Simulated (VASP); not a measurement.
# ScIr2 (Fd-3m) in VASP: notebook

ScIr2 is run at these levels: PBEsol; tasks: single point.

Everything below comes from runs of VASP 6.6.1. Logs are shortened: lines on timing, memory, paths and dates and some standing lists are left out, and cuts for length are marked.

**1. The cell of the first run**

Symmetry: Fd-3m, No. 227, cubic system. Conventional cell: a = 7.348 Å, b = 7.348 Å, c = 7.348 Å, α = 90.00°, β = 90.00°, γ = 90.00°. Within 4.0 Å of Sc (site symmetry -43m) lie 12 Ir at 3.05 Å and 4 Sc at 3.18 Å. Ir (site symmetry -3m) has 6 Ir at 2.60 Å and 6 Sc at 3.05 Å within 3.4 Å.

**2. Single point, PBEsol**

INCAR

```
PREC = Accurate
ENCUT = 520
EDIFF = 1E-7
ISMEAR = 1
SIGMA = 0.05
LREAL = False
LASPH = True
NELM = 80
ALGO = Normal
ISIF = 2
LWAVE = False
LCHARG = True
GGA = PS
LELF = True
LVHAR = True
NBANDS = 38
```

KPOINTS

```
regular mesh
0
Gamma
  6 6 6
```

POSCAR

```
ScIr2
1.0
    0.0000000000      3.6740000000      3.6740000000
    3.6740000000      0.0000000000      3.6740000000
    3.6740000000      3.6740000000      0.0000000000
Sc Ir
2 4
Direct
    0.0000000000      0.0000000000      0.0000000000
    0.2500000000      0.2500000000      0.2500000000
    0.6250000000      0.6250000000      0.6250000000
    0.1250000000      0.6250000000      0.6250000000
    0.6250000000      0.6250000000      0.1250000000
    0.6250000000      0.1250000000      0.6250000000
```

Potentials or basis: VASP PAW PBE potentials, release 64 (Sc_sv, Ir).

Command:

```
cat potpaw_PBE.64/Sc_sv/POTCAR potpaw_PBE.64/Ir/POTCAR > POTCAR
mpirun -np 1 vasp_std > vasp.out
```

OUTCAR:

```text
PREC = Accurate
   ENCUT = 520
   EDIFF = 1E-7
   ISMEAR = 1
   LREAL = False
   LASPH = True
   NELM = 80
   ISIF = 2
   GGA = PS

 ion  position               nearest neighbor table
   1  0.000  0.000  0.000-   3 3.05   5 3.05   6 3.05   3 3.05   4 3.05   5 3.05   3 3.05   4 3.05
                             6 3.05   4 3.05   5 3.05   6 3.05   2 3.18   2 3.18   2 3.18   2 3.18
   2  0.250  0.250  0.250-   4 3.05   5 3.05   6 3.05   3 3.05   4 3.05   6 3.05   3 3.05   4 3.05
                             5 3.05   3 3.05   5 3.05   6 3.05   1 3.18   1 3.18   1 3.18   1 3.18
   3  0.625  0.625  0.625-   4 2.60   5 2.60   6 2.60   5 2.60   6 2.60   4 2.60   1 3.05   2 3.05
                             1 3.05   2 3.05   1 3.05   2 3.05
   4  0.125  0.625  0.625-   3 2.60   5 2.60   6 2.60   3 2.60   5 2.60   6 2.60   2 3.05   1 3.05
                             1 3.05   2 3.05   2 3.05   1 3.05
   5  0.625  0.625  0.125-   3 2.60   3 2.60   4 2.60   6 2.60   6 2.60   4 2.60   1 3.05   2 3.05
                             1 3.05   2 3.05   1 3.05   2 3.05
   6  0.625  0.125  0.625-   3 2.60   5 2.60   3 2.60   4 2.60   5 2.60   4 2.60   2 3.05   1 3.05
                             2 3.05   2 3.05   1 3.05   1 3.05

  LATTYP: Found a face centered cubic cell.
 ALAT       =     7.3480000000

  Lattice vectors:

 A1 = (   0.0000000000,   3.6740000000,   3.6740000000)
 A2 = (   3.6740000000,   0.0000000000,   3.6740000000)
 A3 = (   3.6740000000,   3.6740000000,   0.0000000000)

Analysis of symmetry for initial positions (statically):
=====================================================================
 Subroutine PRICEL returns:
 Original cell was already a primitive cell.

 Routine SETGRP: Setting up the symmetry group for a
 face centered cubic supercell.

 Subroutine GETGRP returns: Found 48 space group operations
 (whereof 24 operations were pure point group operations)
 out of a pool of 48 trial point group operations.

The static configuration has the point symmetry T_d .
 The point group associated with its full space group is O_h .

Analysis of symmetry for dynamics (positions and initial velocities):
=====================================================================
 Subroutine PRICEL returns:
 Original cell was already a primitive cell.

 Routine SETGRP: Setting up the symmetry group for a
 face centered cubic supercell.

 Subroutine GETGRP returns: Found 48 space group operations
 (whereof 24 operations were pure point group operations)
 out of a pool of 48 trial point group operations.

The dynamic configuration has the point symmetry T_d .
 The point group associated with its full space group is O_h .

 Subroutine INISYM returns: Found 48 space group operations
 (whereof 24 operations are pure point group operations),
 and found     1 'primitive' translations

----------------------------------------------------------------------------------------

                                     Primitive cell

  volume of cell :      99.1853

  direct lattice vectors                    reciprocal lattice vectors
     0.000000000  3.674000000  3.674000000    -0.136091453  0.136091453  0.136091453
     3.674000000  0.000000000  3.674000000     0.136091453 -0.136091453  0.136091453
     3.674000000  3.674000000  0.000000000     0.136091453  0.136091453 -0.136091453

  length of vectors
     5.195820628  5.195820628  5.195820628     0.235717312  0.235717312  0.235717312

  position of ions in fractional coordinates (direct lattice)
     0.000000000  0.000000000  0.000000000
     0.250000000  0.250000000  0.250000000
     0.625000000  0.625000000  0.625000000
     0.125000000  0.625000000  0.625000000
     0.625000000  0.625000000  0.125000000
     0.625000000  0.125000000  0.625000000

  ion indices of the primitive-cell ions
   primitive index   ion index
                 1           1
                 2           2
                 3           3
                 4           4
                 5           5
                 6           6

----------------------------------------------------------------------------------------

 KPOINTS: regular mesh

Automatic generation of k-mesh.
 Grid dimensions read from file:
 generate k-points for:    6    6    6

 Generating k-lattice:

  Cartesian coordinates                     Fractional coordinates (reciprocal lattice)
    -0.022681909  0.022681909  0.022681909     0.166666667  0.000000000  0.000000000
     0.022681909 -0.022681909  0.022681909     0.000000000  0.166666667  0.000000000
     0.022681909  0.022681909 -0.022681909     0.000000000  0.000000000  0.166666667

  Length of vectors
     0.039286219  0.039286219  0.039286219

  Shift w.r.t. Gamma in fractional coordinates (k-lattice)
     0.000000000  0.000000000  0.000000000

 Subroutine IBZKPT returns following result:
 ===========================================

 Found     16 irreducible k-points:

 Following reciprocal coordinates:
            Coordinates               Weight
  0.000000  0.000000  0.000000      1.000000
  0.166667  0.000000  0.000000      8.000000
  0.333333  0.000000  0.000000      8.000000
  0.500000  0.000000  0.000000      4.000000
  0.166667  0.166667  0.000000      6.000000
  0.333333  0.166667  0.000000     24.000000
[... 8 lines left out ...]
 -0.333333  0.333333  0.166667     24.000000
 -0.333333  0.500000  0.166667     12.000000
   k-points           NKPTS =     16   k-points in BZ     NKDIM =     16   number of bands    NBANDS=     38
   number of dos      NEDOS =    301   number of ions     NIONS =      6
   total plane-waves  NPLWV =  64000
   dimension x,y,z NGX =    40 NGY =   40 NGZ =   40
   dimension x,y,z NGXF=    80 NGYF=   80 NGZF=   80
   ions per type =               2   4
   NGX,Y,Z   is equivalent  to a cutoff of  12.80, 12.80, 12.80 a.u.
   NGXF,Y,Z  is equivalent  to a cutoff of  25.60, 25.60, 25.60 a.u.
 SYSTEM =  unknown system
   PREC   = accura    normal or accurate (medium, high low for compatibility)
   ISTART =      0    job   : 0-new  1-cont  2-samecut
   ICHARG =      2    charge: 1-file 2-atom 10-const
   ISPIN  =      1    spin polarized calculation?
   LNONCOLLINEAR =      F non collinear calculations
   LSORBIT =      F    spin-orbit coupling
   LASPH  =      T    aspherical Exc in radial PAW
   ENCUT  =  520.0 eV  38.22 Ry    6.18 a.u.   9.66  9.66  9.66*2*pi/ulx,y,z
   NELM   =     80;   NELMIN=  2; NELMDL= -5     # of ELM steps
   EDIFF  = 0.1E-06   stopping-criterion for ELM
   LREAL  =      F    real-space projection
   EDIFFG = 0.1E-05   stopping-criterion for IOM
   NSW    =      0    number of steps for IOM
   IBRION =     -1    ionic relax: 0-MD 1-quasi-New 2-CG
   NFREE  =      0    steps in history (QN), initial steepest desc. (CG)
   ISIF   =      2    stress and relaxation
   ISYM   =      2    0-nonsym 1-usesym 2-fastsym
   POTIM  = 0.5000    time-step for ionic-motion
   TEBEG  =    0.0;   TEEND  =   0.0 temperature during run
   PSTRESS=    0.0 pullay stress
   NELECT =      58.0000    total number of electrons
   NUPDOWN=      -1.0000    fix difference up-down
   EMIN   =  10.00;   EMAX   =-10.00  energy-range for DOS
   EFERMI =   0.00;   METHOD = LEGACY
   ISMEAR =     1;   SIGMA  =   0.05  broadening in eV -4-tet -1-fermi 0-gaus
   EFERMI_NEDOS =   21; number of points for ismear=-14 and -15
   IALGO  =     38    algorithm
   IMIX   =      4    mixing-type and parameters
     AMIX     =   0.40;   BMIX     =  1.00
     AMIX_MAG =   1.60;   BMIX_MAG =  1.00
  volume/ion in A,a.u.               =      16.53       111.56
  Fermi-wavevector in a.u.,A,eV,Ry     =   1.368994  2.587024 25.499301  1.874146
  Thomas-Fermi vector in A             =   2.494909
   LORBIT       =      0    0 simple, 1 ext, 2 COOP (PROOUT), +10 PAW based schemes
   GGA     = PS    functional components
   LHFCALC =     F    Hartree Fock is set to
   AEXX    =    0.0000 exact exchange contribution
   IVDW    =     0    specifies the selected vdW correction
   LEPSILON=     F    determine dielectric tensor
   LRPA    =     F    only Hartree local field effects (RPA)
 non-spin polarized calculation
 Methfessel and Paxton  Order N= 1 SIGMA  =   0.05
  energy-cutoff  :      520.00
  volume of cell :       99.19
 maximum number of plane-waves:      2698
 NGX is ok and might be reduce to    40
   NGX = 19   NGY = 19   NGZ = 19

 number of electron      58.0000004 magnetization

 Free energy of the ion-electron system (eV)
  ---------------------------------------------------
  ext. energy  EPLUGINS =         0.00000000
  ---------------------------------------------------
  free energy    TOTEN  =       -56.84735864 eV

  energy without entropy =      -56.84743281  energy(sigma->0) =      -56.84738336

 E-fermi :   7.5065     XC(G=0): -12.6134

 val. band max:        7.4933095180   @ k =   0.1667   0.1667   0.0000
 cond. band min:       7.5235976499   @ k =  -0.1667   0.1667   0.0000
 fundamental gap:      0.0302881319
 Fermi energy:         7.5065320489

 k-point     1 :       0.0000    0.0000    0.0000
  band No.  band energies     occupation
      1     -41.9471      2.00000
      2     -41.8914      2.00000
      3     -20.7144      2.00000
      4     -20.7144      2.00000
      5     -20.7144      2.00000
      6     -20.5687      2.00000
[... 30 lines left out ...]
     37      10.1017      0.00000
     38      10.1017      0.00000

 k-point     2 :       0.1667    0.0000    0.0000
  band No.  band energies     occupation
      1     -41.9442      2.00000
      2     -41.8942      2.00000
      3     -20.7173      2.00000
      4     -20.7173      2.00000
      5     -20.7117      2.00000
      6     -20.5729      2.00000
[... 30 lines left out ...]
     37      10.1015      0.00000
     38      10.2437      0.00000
[... 531 lines left out ...]
     37      10.0509      0.00000
     38      10.3525      0.00000

 k-point    16 :      -0.3333    0.5000    0.1667
  band No.  band energies     occupation
      1     -41.9190      2.00000
      2     -41.9190      2.00000
      3     -20.7435      2.00000
      4     -20.7435      2.00000
      5     -20.6422      2.00000
      6     -20.6422      2.00000
[... 30 lines left out ...]
     37      10.4432      0.00000
     38      10.4724      0.00000

------------------------ aborting loop because EDIFF is reached ----------------------------------------

  FORCE on cell =-STRESS in cart. coord.  units (eV):
  Direction    XX          YY          ZZ          XY          YZ          ZX
  --------------------------------------------------------------------------------------
  -------------------------------------------------------------------------------------
  Total       -1.0641560     -1.0641560     -1.0641560      0.0000000     -0.0000000      0.0000000
  in kB      -17.1897044    -17.1897044    -17.1897044      0.0000000     -0.0000000      0.0000000
  external PRESSURE =     -17.1897044 kB  Pullay stress =       0.0000000 kB

 VOLUME and BASIS-vectors are now :
 -----------------------------------------------------------------------------
  energy-cutoff  :      520.00
  volume of cell :       99.19
      direct lattice vectors                 reciprocal lattice vectors
     0.000000000  3.674000000  3.674000000    -0.136091453  0.136091453  0.136091453
     3.674000000  0.000000000  3.674000000     0.136091453 -0.136091453  0.136091453
     3.674000000  3.674000000  0.000000000     0.136091453  0.136091453 -0.136091453

 POSITION                                       TOTAL-FORCE (eV/Angst)
 -----------------------------------------------------------------------------------
      0.00000      0.00000      0.00000        -0.000000     -0.000000     -0.000000
      1.83700      1.83700      1.83700         0.000000      0.000000      0.000000
      4.59250      4.59250      4.59250        -0.000000     -0.000000      0.000000
      4.59250      2.75550      2.75550        -0.000000     -0.000000      0.000000
      2.75550      2.75550      4.59250        -0.000000     -0.000000      0.000000
      2.75550      4.59250      2.75550        -0.000000     -0.000000      0.000000
 -----------------------------------------------------------------------------------
    total drift:                                0.000000      0.000000      0.000000

  FREE ENERGIE OF THE ION-ELECTRON SYSTEM (eV)
  ---------------------------------------------------
  free  energy   TOTEN  =       -56.8473586356 eV

  energy  without entropy=      -56.8474328108  energy(sigma->0) =      -56.84738336
```

Run time: 84 s. Hardware: 1 thread of Intel Xeon Platinum 8275CL at 3.00GHz (Skylake/Cascade Lake), shared host; peak memory 0.26 GiB.

Results:

```yaml
Free_energy: -56.8474 eV
Pressure: -1.7 GPa
Band_gap_on_the_k_mesh: zero (bands 29 and 30 overlap by 0.59 eV)
```

Levels at points of the mesh, in eV from the Fermi level:
```
           k point  band 25  band 26  band 27  band 28  band 29  band 30  band 31  band 32  band 33  band 34
(0.00, 0.00, 0.00)    -0.58    -0.58    -0.53    -0.53    -0.29    -0.29    -0.29     1.26     2.05     2.05
(0.50, 0.00, 0.00)    -0.80    -0.80    -0.70    -0.25    -0.25     0.88     0.88     1.04     1.04     1.06
(0.50, 0.50, 0.00)    -2.62    -2.62    -0.65    -0.65    -0.51    -0.51     0.46     0.46     1.89     1.89
```

Caveat: the PAW data sets were made with another functional, which shifts forces and pressure a little; spin-orbit coupling is left out, which moves the levels of the heavy elements.

**3. Single point, PBEsol**

This run uses another cell than the first one, of 16.94 Å³/atom.

INCAR

```
SYSTEM = ScIr2
ALGO = Normal
EDIFF = 1E-6
ENCUT = 520
GGA = PS
ISIF = 2
ISMEAR = 1
LASPH = .TRUE.
LCHARG = .FALSE.
LREAL = .FALSE.
LWAVE = .FALSE.
NBANDS = 38
NELM = 80
PREC = Accurate
SIGMA = 0.05
```

KPOINTS

```
k-points
0
G
  6 6 6
  0 0 0
```

POSCAR, as its differences from that of step 2:

```diff
@@ -2,5 +2,5 @@
 1.0
-    0.0000000000      3.6740000000      3.6740000000
-    3.6740000000      0.0000000000      3.6740000000
-    3.6740000000      3.6740000000      0.0000000000
+    0.0000000000      3.7043650134      3.7043650134
+    3.7043650134      0.0000000000      3.7043650134
+    3.7043650134      3.7043650134      0.0000000000
 Sc Ir
```

Potentials or basis: VASP PAW PBE potentials, release 64 (Sc_sv, Ir).

Command:

```
cat potpaw_PBE.64/Sc_sv/POTCAR potpaw_PBE.64/Ir/POTCAR > POTCAR
mpirun -np 1 vasp_std > vasp.out
```

Wall time 92 s (1 thread of Intel Xeon Platinum 8275CL at 3.00GHz (Skylake/Cascade Lake), shared host); peak memory 0.26 GiB.

It converged, with:

```yaml
Free_energy: -56.7792 eV
Pressure: -7.1 GPa
Band_gap_on_the_k_mesh: zero (bands 29 and 30 overlap by 0.57 eV)
```

Levels at points of the mesh, in eV from the Fermi level:
| k point | band 25 | band 26 | band 27 | band 28 | band 29 | band 30 | band 31 | band 32 | band 33 | band 34 |
| --- | --- | --- | --- | --- | --- | --- | --- | --- | --- | --- |
| (0.00, 0.00, 0.00) | -0.57 | -0.57 | -0.49 | -0.49 | -0.27 | -0.27 | -0.27 | 1.21 | 1.99 | 1.99 |
| (0.50, 0.00, 0.00) | -0.78 | -0.78 | -0.69 | -0.26 | -0.26 | 0.88 | 0.88 | 1.02 | 1.02 | 1.04 |
| (0.50, 0.50, 0.00) | -2.53 | -2.53 | -0.63 | -0.63 | -0.50 | -0.50 | 0.45 | 0.45 | 1.84 | 1.84 |

Caveat: the cell stands under tension; the PAW data sets were made with another functional, which shifts forces and pressure a little; spin-orbit coupling is left out, which moves the levels of the heavy elements.

**4. Single point, PBEsol**

This run uses another cell than the first one, of 17.36 Å³/atom.

INCAR

```
PREC     = Accurate       # precision mode
ENCUT    = 520            # plane-wave cutoff, eV
EDIFF    = 1E-6           # SCF threshold, eV
ISMEAR   = 1              # smearing method
SIGMA    = 0.05           # smearing width, eV
LREAL    = False          # projectors in reciprocal space
LASPH    = True           # aspherical terms in the spheres
NELM     = 80             # most SCF steps
ALGO     = Normal         # electronic algorithm
ISIF     = 2              # what is computed and relaxed
LWAVE    = False          # write WAVECAR
LCHARG   = False          # write CHGCAR
GGA      = PS             # functional
NBANDS   = 38             # bands
```

KPOINTS

```
regular mesh
0
Gamma
  6 6 6
```

POSCAR, as its differences from that of step 3:

```diff
@@ -2,5 +2,5 @@
 1.0
-    0.0000000000      3.7043650134      3.7043650134
-    3.7043650134      0.0000000000      3.7043650134
-    3.7043650134      3.7043650134      0.0000000000
+    0.0000000000      3.7342402149      3.7342402149
+    3.7342402149      0.0000000000      3.7342402149
+    3.7342402149      3.7342402149      0.0000000000
 Sc Ir
```

Command:

```
cat potpaw_PBE.64/Sc_sv/POTCAR potpaw_PBE.64/Ir/POTCAR > POTCAR
mpirun -np 1 vasp_std > vasp.out
```

Run time: 82 s. Hardware: 1 thread of Intel Xeon Platinum 8275CL at 3.00GHz (Skylake/Cascade Lake), shared host; peak memory 0.26 GiB.

The run converged. Its results:

```yaml
Free_energy: -56.6332 eV
Pressure: -11.8 GPa
Band_gap_on_the_k_mesh: zero (bands 29 and 30 overlap by 0.56 eV)
```

Levels at points of the mesh, in eV from the Fermi level:
```tsv
k point	band 26	band 27	band 28	band 29	band 30	band 31	band 32	band 33
(0.00, 0.00, 0.00)	-0.56	-0.46	-0.46	-0.25	-0.25	-0.25	1.17	1.93
(0.50, 0.00, 0.00)	-0.76	-0.67	-0.26	-0.26	0.87	0.87	1.00	1.00
(0.50, 0.50, 0.00)	-2.45	-0.62	-0.62	-0.49	-0.49	0.44	0.44	1.78
```

Caveat: the cell stands under tension; the PAW data sets were made with another functional, which shifts forces and pressure a little; spin-orbit coupling is left out, which moves the levels of the heavy elements.

**5. Overview**

| cell | gap on the mesh (eV) | pressure (GPa) |
| --- | --- | --- |
| a = 5.196 Å, angles 60.0°, 6 atoms | none | -1.7 |
| a = 5.239 Å, angles 60.0°, 6 atoms | none | -7.1 |
| a = 5.281 Å, angles 60.0°, 6 atoms | none | -11.8 |

Alike in all rows: task single point; level PBEsol; potentials or basis VASP PAW PBE potentials, release 64 (Sc_sv, Ir); no spin polarisation; k mesh 6 × 6 × 6; cutoff (eV) 520; smearing methfessel-paxton 0.05 eV.

Caveats: the PAW data sets were made with another functional, which shifts forces and pressure a little; spin-orbit coupling is left out, which moves the levels of the heavy elements; the cell stands under tension (at least some runs).

Total energies depend on the potentials used, so only differences within one code and one set of settings carry meaning.

The gap in the log of VASP goes by the Fermi energy; the results here count the filled bands.